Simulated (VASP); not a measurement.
# Bi2Te2Se: structure and properties in VASP, part 3 of 8

How well does PBEsol reproduce what experiment finds for Bi2Te2Se? The cell is relaxed first, and properties follow on it. The start is a computed cell from the Materials Project.

VASP 6.6.1, plane waves and PAW; the level of theory is named at each step.

So far. Step 3 (Second relaxation): It ends with a largest force of 0.010 eV/Å and a pressure of 0.01 GPa. The volume moved by only 0.11 %, so the volume is settled. Step 4 (Density, ELF and potential (PBEsol)): In this run the pressure is 0.02 GPa, small enough to go on. The relaxed cell has a = 4.289, c = 29.703 Å (conventional setting).

## (5) Band structure (PBEsol)

Level of this step: PBEsol; plane waves and PAW (Bi_d, Te, Se) (VASP).

The mesh alone shows little of the dispersion and can miss band extrema, so KPOINTS_OPT adds a path through the symmetry points after the self-consistent cycle.

INCAR reads:

```
SYSTEM = Bi2Te2Se
PREC = Accurate
ENCUT = 400
EDIFF = 1E-06
NELM = 100
ISMEAR = 0
SIGMA = 0.05
LREAL = .FALSE.
ALGO = Normal
GGA = PS
NBANDS = 39
LORBIT = 11
LWAVE = .FALSE.
LCHARG = .FALSE.
KPAR = 4
```

POSCAR reads:

```
Bi2Te2Se
1.0
   -4.2887843409      0.0000000000      0.0000000000
    2.1443921704     -3.7141961907      0.0000000000
    2.1443921704      1.2380653969      9.9009739036
Bi Te Se
2 2 1
Direct
    0.2105623271      0.6052811635      0.8158434906
    0.7894376729      0.3947188365      0.1841565094
    0.4249051289      0.2124525644      0.6373576933
    0.5750948711      0.7875474356      0.3626423067
    0.0000000000      0.0000000000      0.0000000000
```

KPOINTS reads:

```
Automatic mesh
0
Gamma
6 6 6
0 0 0
```

KPOINTS_OPT reads:

```
Line mode
16
Line-mode
Reciprocal
  0.00000000   0.00000000   0.00000000 GAMMA
  0.00000000  -0.50000000   0.00000000 L

  0.00000000  -0.50000000   0.00000000 L
 -0.35418161  -0.32290920   0.17709080 B1

 -0.32290920  -0.32290920  -0.17709080 B
  0.00000000   0.00000000  -0.50000000 Z

  0.00000000   0.00000000  -0.50000000 Z
  0.00000000   0.00000000   0.00000000 GAMMA

  0.00000000   0.00000000   0.00000000 GAMMA
 -0.33854540  -0.33854540   0.33854540 X

 -0.33854540  -0.32290920   0.00000000 Q
 -0.50000000   0.00000000   0.00000000 F

 -0.50000000   0.00000000   0.00000000 F
 -0.48436380   0.00000000  -0.17709080 P1

 -0.48436380   0.00000000  -0.17709080 P1
  0.00000000   0.00000000  -0.50000000 Z

  0.00000000  -0.50000000   0.00000000 L
  0.00000000  -0.48436380  -0.33854540 P
```

The projector-augmented-wave data sets are Bi_d, Te and Se (PBE family, release 64).

Command:

```console
$ mpirun -np 4 vasp_std
```

Log:

```text
[... set-up lines as in an earlier step ...]
 entering main loop
       N       E                     dE             d eps       ncg     rms          rms(c)
DAV:   1     0.402825157660E+03    0.40283E+03   -0.18687E+04  2496   0.102E+03
DAV:   2     0.237959523267E+02   -0.37903E+03   -0.35720E+03  2589   0.298E+02
DAV:   3    -0.194959276088E+02   -0.43292E+02   -0.41840E+02  3124   0.115E+02
DAV:   4    -0.212860085428E+02   -0.17901E+01   -0.17815E+01  2961   0.253E+01
DAV:   5    -0.213671132819E+02   -0.81105E-01   -0.81096E-01  3546   0.514E+00    0.732E+00
DAV:   6    -0.209654233022E+02    0.40169E+00   -0.40557E-01  3245   0.432E+00    0.516E+00
DAV:   7    -0.209702651334E+02   -0.48418E-02   -0.25828E-01  3221   0.174E+00    0.122E+00
DAV:   8    -0.209653467015E+02    0.49184E-02   -0.19925E-02  2950   0.906E-01    0.467E-01
DAV:   9    -0.209658117693E+02   -0.46507E-03   -0.61977E-03  2871   0.310E-01    0.884E-02
DAV:  10    -0.209657812121E+02    0.30557E-04   -0.36365E-04  3349   0.110E-01    0.397E-02
DAV:  11    -0.209657916524E+02   -0.10440E-04   -0.10949E-04  2850   0.440E-02    0.293E-02
DAV:  12    -0.209657956042E+02   -0.39518E-05   -0.21824E-05  3102   0.247E-02    0.897E-03
DAV:  13    -0.209657956793E+02   -0.75041E-07   -0.13878E-06  2249   0.668E-03
   1 F= -.20965796E+02 E0= -.20965668E+02  d E =-.254971E-03
 Start KPOINTS_OPT (optional k-point list driver)
k-point batch [1-32\144]
       N       E                     dE             ncg
DAV:   1     0.279268477111E+04   -0.26458E+05     2496
DAV:   2    -0.941466764478E+04   -0.12207E+05     2623
DAV:   3    -0.107845409007E+05   -0.13699E+04     3033
DAV:   4    -0.108390579048E+05   -0.54517E+02     2931
DAV:   5    -0.108416725214E+05   -0.26146E+01     3559
DAV:   6    -0.108417143242E+05   -0.41803E-01     3267
DAV:   7    -0.108417152501E+05   -0.92591E-03     3585
DAV:   8    -0.108417152657E+05   -0.15619E-04     3076
DAV:   9    -0.108417152661E+05   -0.35195E-06     1817
[...]
k-point batch [129-144\144]
       N       E                     dE             ncg
DAV:   1     0.112397481850E+05   -0.18431E+05     1248
DAV:   2     0.523126029531E+04   -0.60085E+04     1312
DAV:   3     0.458338506725E+04   -0.64788E+03     1551
DAV:   4     0.455902558875E+04   -0.24359E+02     1480
DAV:   5     0.455781523270E+04   -0.12104E+01     1829
DAV:   6     0.455779534074E+04   -0.19892E-01     1609
DAV:   7     0.455779491697E+04   -0.42377E-03     1832
DAV:   8     0.455779490956E+04   -0.74129E-05     1505
DAV:   9     0.455779490937E+04   -0.18527E-06      890
```

Elapsed: 51 s, on 4 MPI ranks of Intel Xeon 6975P-C (Granite Rapids), shared host; peak memory 1.4 GiB; 3.3 min of CPU time.

OUTCAR, selected parts (step 5):

```text
   k-points           NKPTS =     32   k-points in BZ     NKDIM =     32   number of bands    NBANDS=     39

   NELECT =      48.0000    total number of electrons

 E-fermi :   5.9342

 k-point     1 :       0.0000    0.0000    0.0000
  band No.  band energies     occupation
    ...
     21       4.3877      2.00000
     22       4.9770      2.00000
     23       4.9770      2.00000
     24       5.9264      1.17389
     25       5.9420      0.82611
     26       6.7346      0.00000
     27       6.7346      0.00000
     28       7.8595      0.00000
     29       8.2399      0.00000
     30       8.2399      0.00000
    ...

  Total        0.0307285      0.0307285      0.0099370      0.0000000      0.0000000     -0.0000000
  in kB        0.3121583      0.3121583      0.1009461      0.0000000      0.0000000     -0.0000000
  external PRESSURE =       0.2417543 kB  Pullay stress =       0.0000000 kB

 POSITION                                       TOTAL-FORCE (eV/Angst)
 -----------------------------------------------------------------------------------
      2.14439     -1.23807      8.07765        -0.000000     -0.000000      0.010290
     -2.14439     -1.23807      1.82333         0.000000      0.000000     -0.010290
     -0.00000      0.00000      6.31046         0.000000      0.000000     -0.000787
      0.00000     -2.47613      3.59051        -0.000000     -0.000000      0.000787
      0.00000      0.00000      0.00000        -0.000000      0.000000     -0.000000
 -----------------------------------------------------------------------------------
    total drift:                               -0.000000     -0.000000     -0.000000

  FREE ENERGIE OF THE ION-ELECTRON SYSTEM (eV)
  ---------------------------------------------------
  free  energy   TOTEN  =       -20.9657956793 eV

  energy  without entropy=      -20.9655407086  energy(sigma->0) =      -20.96566819

[... 8 parts as in an earlier step ...]

[... 8 further parts left out ...]
```

Spin-orbit coupling is off here; with elements this heavy it splits and shifts levels by tenths of an eV or more. The cell is typed on its shortest vectors, so the axes of tensors and the coordinates of k-points follow the printed cell and not the standard setting.

Numbers from this step:

```yaml
bands: 39
pressure: 0.02418 GPa
```

The electronic bands at the labelled points (eV, zero at the Fermi level; # counts the bands kept):

| point | #8 | #9 | #10 | #11 | #12 | #13 | #14 | #15 |
| --- | --- | --- | --- | --- | --- | --- | --- | --- |
| Γ | -1.55 | -0.96 | -0.96 | -0.01 | 0.01 | 0.80 | 0.80 | 1.93 |
| 0.47 of the way | -1.96 | -1.17 | -1.03 | -0.67 | 0.90 | 1.71 | 1.76 | 2.36 |
| L | -2.80 | -2.45 | -1.11 | -0.60 | 0.56 | 1.30 | 2.73 | 2.95 |
| 0.53 of the way | -2.46 | -2.22 | -1.92 | -1.57 | 2.22 | 2.44 | 2.75 | 3.02 |
| B1 | -2.60 | -2.07 | -1.10 | -0.83 | 1.19 | 1.75 | 2.78 | 3.11 |
| jump to B | -2.60 | -2.07 | -1.10 | -0.83 | 1.19 | 1.75 | 2.78 | 3.11 |
| 0.53 of the way | -1.91 | -1.57 | -1.30 | -1.19 | 1.52 | 2.13 | 2.21 | 2.45 |
| Z | -1.30 | -1.29 | -1.29 | -0.76 | 0.78 | 1.22 | 1.22 | 1.72 |
| 0.47 of the way | -1.47 | -1.09 | -1.09 | -0.52 | 0.54 | 1.00 | 1.00 | 1.83 |
| Γ | -1.55 | -0.96 | -0.96 | -0.01 | 0.01 | 0.80 | 0.80 | 1.93 |
| 0.53 of the way | -2.57 | -1.14 | -0.99 | -0.59 | 1.10 | 1.38 | 1.74 | 2.97 |
| X | -3.02 | -1.76 | -1.42 | -0.75 | 1.16 | 2.18 | 2.26 | 3.60 |
| jump to Q | -3.02 | -1.76 | -1.42 | -0.75 | 1.16 | 2.18 | 2.26 | 3.60 |
| 0.53 of the way | -3.05 | -1.13 | -0.82 | -0.64 | 0.90 | 1.17 | 1.49 | 3.36 |
| F | -2.07 | -2.01 | -1.73 | -1.04 | 1.01 | 1.60 | 2.23 | 2.66 |
| 0.53 of the way | -2.34 | -1.72 | -1.66 | -1.12 | 1.10 | 1.53 | 2.10 | 2.63 |
| P1 | -2.49 | -1.53 | -1.45 | -1.29 | 1.23 | 1.45 | 1.88 | 2.61 |
| 0.47 of the way | -2.19 | -1.53 | -1.11 | -0.58 | 0.88 | 1.41 | 2.21 | 2.64 |
| Z | -1.30 | -1.29 | -1.29 | -0.76 | 0.78 | 1.22 | 1.22 | 1.72 |
| jump to L | -2.80 | -2.45 | -1.11 | -0.60 | 0.56 | 1.30 | 2.73 | 2.95 |
| 0.47 of the way | -2.72 | -2.03 | -1.22 | -0.87 | 0.83 | 1.45 | 2.24 | 2.69 |
| P | -2.49 | -1.53 | -1.45 | -1.29 | 1.23 | 1.45 | 1.88 | 2.61 |

Of the projections kept (Bi, Te, Se), the largest for each band there; the rest of the weight can lie on other orbitals:

| point | #8 | #9 | #10 | #11 | #12 | #13 | #14 | #15 |
| --- | --- | --- | --- | --- | --- | --- | --- | --- |
| Γ | Te 0.70 | Te 0.70 | Te 0.70 | Bi 0.65 | Te 0.68 | Bi 0.70 | Bi 0.70 | Bi 0.53 |
| L | Te 0.65 | Te 0.45 | Te 0.56 | Te 0.58 | Bi 0.62 | Bi 0.64 | Bi 0.34 | Te 0.51 |
| B1 | Te 0.53 | Te 0.45 | Te 0.52 | Te 0.48 | Bi 0.54 | Bi 0.65 | Te 0.49 | Bi 0.49 |
| B | Te 0.53 | Te 0.45 | Te 0.52 | Te 0.48 | Bi 0.54 | Bi 0.65 | Te 0.49 | Bi 0.49 |
| Z | Te 0.59 | Te 0.75 | Te 0.75 | Bi 0.50 | Te 0.67 | Bi 0.58 | Bi 0.58 | Bi 0.65 |
| Γ | Te 0.70 | Te 0.70 | Te 0.70 | Bi 0.65 | Te 0.68 | Bi 0.70 | Bi 0.70 | Bi 0.53 |

At the points sampled the bands stay 0.02 eV apart, which the smearing bridges, so the run fills both edges in part.

## (6) Density of states (PBEsol)

A density of states needs more k-points than a total energy; ISMEAR = -5 takes tetrahedra, and LORBIT projects the states on the PAW spheres. The mesh is finer than in the run before.

INCAR: that of step 5 with these lines changed.

```diff
@@ -5,3 +5,3 @@
 NELM = 100
-ISMEAR = 0
+ISMEAR = -5
 SIGMA = 0.05
@@ -15 +15,2 @@
 KPAR = 4
+NEDOS = 2001
```

POSCAR is that of step 5.

KPOINTS reads:

```
Automatic mesh
0
Gamma
9 9 9
0 0 0
```

Command:

```console
$ mpirun -np 4 vasp_std
```

Log:

```text
[... set-up lines as in an earlier step ...]
 entering main loop
       N       E                     dE             d eps       ncg     rms          rms(c)
DAV:   1     0.401978578615E+03    0.40198E+03   -0.18754E+04  6638   0.102E+03
DAV:   2     0.227917565652E+02   -0.37919E+03   -0.35815E+03  6870   0.299E+02
DAV:   3    -0.195686480434E+02   -0.42360E+02   -0.41075E+02  8371   0.114E+02
DAV:   4    -0.212848472570E+02   -0.17162E+01   -0.17094E+01  7828   0.251E+01
DAV:   5    -0.213632030864E+02   -0.78356E-01   -0.78349E-01  9425   0.504E+00    0.733E+00
DAV:   6    -0.209597816199E+02    0.40342E+00   -0.40447E-01  8699   0.430E+00    0.513E+00
DAV:   7    -0.209649100120E+02   -0.51284E-02   -0.26187E-01  8548   0.176E+00    0.122E+00
DAV:   8    -0.209598734324E+02    0.50366E-02   -0.20205E-02  7888   0.918E-01    0.464E-01
DAV:   9    -0.209603500914E+02   -0.47666E-03   -0.62546E-03  7580   0.310E-01    0.901E-02
DAV:  10    -0.209603203658E+02    0.29726E-04   -0.37217E-04  9058   0.111E-01    0.403E-02
DAV:  11    -0.209603302787E+02   -0.99128E-05   -0.10954E-04  7559   0.441E-02    0.293E-02
DAV:  12    -0.209603341998E+02   -0.39212E-05   -0.21501E-05  8199   0.244E-02    0.885E-03
DAV:  13    -0.209603342974E+02   -0.97585E-07   -0.14944E-06  6072   0.706E-03
   1 F= -.20960334E+02 E0= -.20960334E+02  d E =0.000000E+00
```

The job ended after 37 s (4 MPI ranks; peak memory 1.7 GiB; 2.4 min of CPU time).

OUTCAR, selected parts (step 6):

```text
   k-points           NKPTS =     85   k-points in BZ     NKDIM =     85   number of bands    NBANDS=     39

   NELECT =      48.0000    total number of electrons

 E-fermi :   5.9344

 k-point     1 :       0.0000    0.0000    0.0000
  band No.  band energies     occupation
    ...
     20       4.3884      2.00000
     21       4.3884      2.00000
     22       4.9774      2.00000
     23       4.9774      2.00000
     24       5.9255      2.00000
     25       5.9454      0.00000
     26       6.7352      0.00000
     27       6.7352      0.00000
     28       7.8593      0.00000
     29       8.2403      0.00000
    ...

  Total        0.0491947      0.0491947      0.0699009      0.0000000     -0.0000000     -0.0000000
  in kB        0.4997485      0.4997485      0.7100952      0.0000000     -0.0000000     -0.0000000
  external PRESSURE =       0.5698641 kB  Pullay stress =       0.0000000 kB

 POSITION                                       TOTAL-FORCE (eV/Angst)
 -----------------------------------------------------------------------------------
      2.14439     -1.23807      8.07765        -0.000000     -0.000000      0.013038
     -2.14439     -1.23807      1.82333         0.000000      0.000000     -0.013038
     -0.00000      0.00000      6.31046         0.000000      0.000000     -0.000112
      0.00000     -2.47613      3.59051        -0.000000     -0.000000      0.000112
      0.00000      0.00000      0.00000        -0.000000      0.000000      0.000000
 -----------------------------------------------------------------------------------
    total drift:                               -0.000000     -0.000000     -0.000000

  FREE ENERGIE OF THE ION-ELECTRON SYSTEM (eV)
  ---------------------------------------------------
  free  energy   TOTEN  =       -20.9603342974 eV

  energy  without entropy=      -20.9603342974  energy(sigma->0) =      -20.96033430

[... 6 parts as in an earlier step ...]

[... 10 further parts left out ...]
```

With tetrahedra the forces and stress of a metal are not exact derivatives of the energy.

This step gave:

```yaml
irreducible_k_points: 85
free_energy_toten: -20.96 eV
pressure: 0.05699 GPa
dos_at_the_fermi_level: 0 states/eV/cell
```

The density of states has structure finer than the step of the table below, so its rows give means over 1 eV, whole bins alone (the curve runs from -12.0 to 4.55 eV). Peaks (eV: height): total -11.4: 6.28, -1.1: 5.68, -0.8: 6.41, 1.2: 5.66; Te p -1.1: 1.61, -0.8: 1.80, 1.2: 0.849, 1.8: 0.799; Bi p 1.2: 1.63, 1.8: 1.41, 2.3: 1.16, 3.3: 1.28; Se p -3.6: 0.662, -1.1: 0.879, -0.8: 0.954, 3.4: 0.678; Bi s -11.4: 1.96, -10.0: 1.11, -0.8: 0.396.

States under -12.0 eV and over 4.6 eV are left out. Density of states against energy, zero at the Fermi level; means over each step; 7 of 8 lines; values in states/eV/cell:

| energy (eV) | total | Te p | Bi p | Se p | Bi s | Te s | Te d |
| --- | --- | --- | --- | --- | --- | --- | --- |
| -11 | 1.52 | 0.0131 | 0.0138 | 0.00561 | 0.527 | 0.439 | 0.00128 |
| -10 | 2.80 | 0.0214 | 0.0263 | 0.0167 | 0.919 | 1.03 | 0.00225 |
| -9 | 0.882 | 0.00653 | 0.00771 | 0.00651 | 0.318 | 0.302 | 2.9e-4 |
| -8 | 0.0707 | 3.4e-4 | 3.6e-4 | 2.5e-4 | 0.0274 | 0.0232 | 0 |
| -7 | 0 | 0 | 0 | 0 | 0 | 0 | 0 |
| -6 | 0.00723 | 8.2e-4 | 0.00116 | 8.5e-4 | 2.5e-6 | 7.2e-5 | 5.0e-6 |
| -5 | 1.62 | 0.178 | 0.267 | 0.214 | 0.00354 | 0.0138 | 0.00265 |
| -4 | 3.74 | 0.570 | 0.574 | 0.463 | 0.0233 | 0.0289 | 0.00720 |
| -3 | 4.31 | 0.829 | 0.637 | 0.478 | 0.0498 | 0.0419 | 0.0113 |
| -2 | 3.89 | 0.951 | 0.430 | 0.436 | 0.0696 | 0.0373 | 0.0128 |
| -1 | 4.38 | 1.22 | 0.232 | 0.654 | 0.187 | 0.0378 | 0.0123 |
| 0 | 0.0912 | 0.0238 | 0.0117 | 0.00638 | 0.00454 | 0.00268 | 2.3e-4 |
| 1 | 2.66 | 0.406 | 0.754 | 0.0441 | 0.0201 | 0.0545 | 0.0344 |
| 2 | 3.78 | 0.622 | 1.13 | 0.152 | 0.0298 | 0.0496 | 0.0564 |
| 3 | 3.82 | 0.482 | 1.03 | 0.468 | 0.0150 | 0.0403 | 0.0782 |
| 4 | 2.98 | 0.338 | 0.498 | 0.311 | 0.00780 | 0.0116 | 0.0782 |

The finer mesh and the other smearing move the Fermi level by +0.00 eV from the 6×6×6 run, a small shift, which tests the Fermi level alone. Of the states within 0.3 eV of the Fermi level, the largest shares in the PAW spheres are Te p 22 % and Bi p 17 %. The rest lies in smaller channels or between the spheres.

(Part 3 of 8 ends here.)

[Lines on the potential files, build, host, timing and source positions are cut from VASP's logs without a mark.]

[Logs are printed without paths, hosts, clocks, repeated set-up lines and the standing remarks that a program may print on its own settings, such as how far it seeks lower states.]

[Hosts, paths, dates, database ids (printed as entryN), source tags and the programs' standing remarks are cut or masked in the printed files.]

[A measured line is paired with the nearest computed mode of its activity, which favours agreement.]

[In band tables of VASP the shares of atoms and orbitals are scaled to a sum of 1 inside the atoms' spheres.]
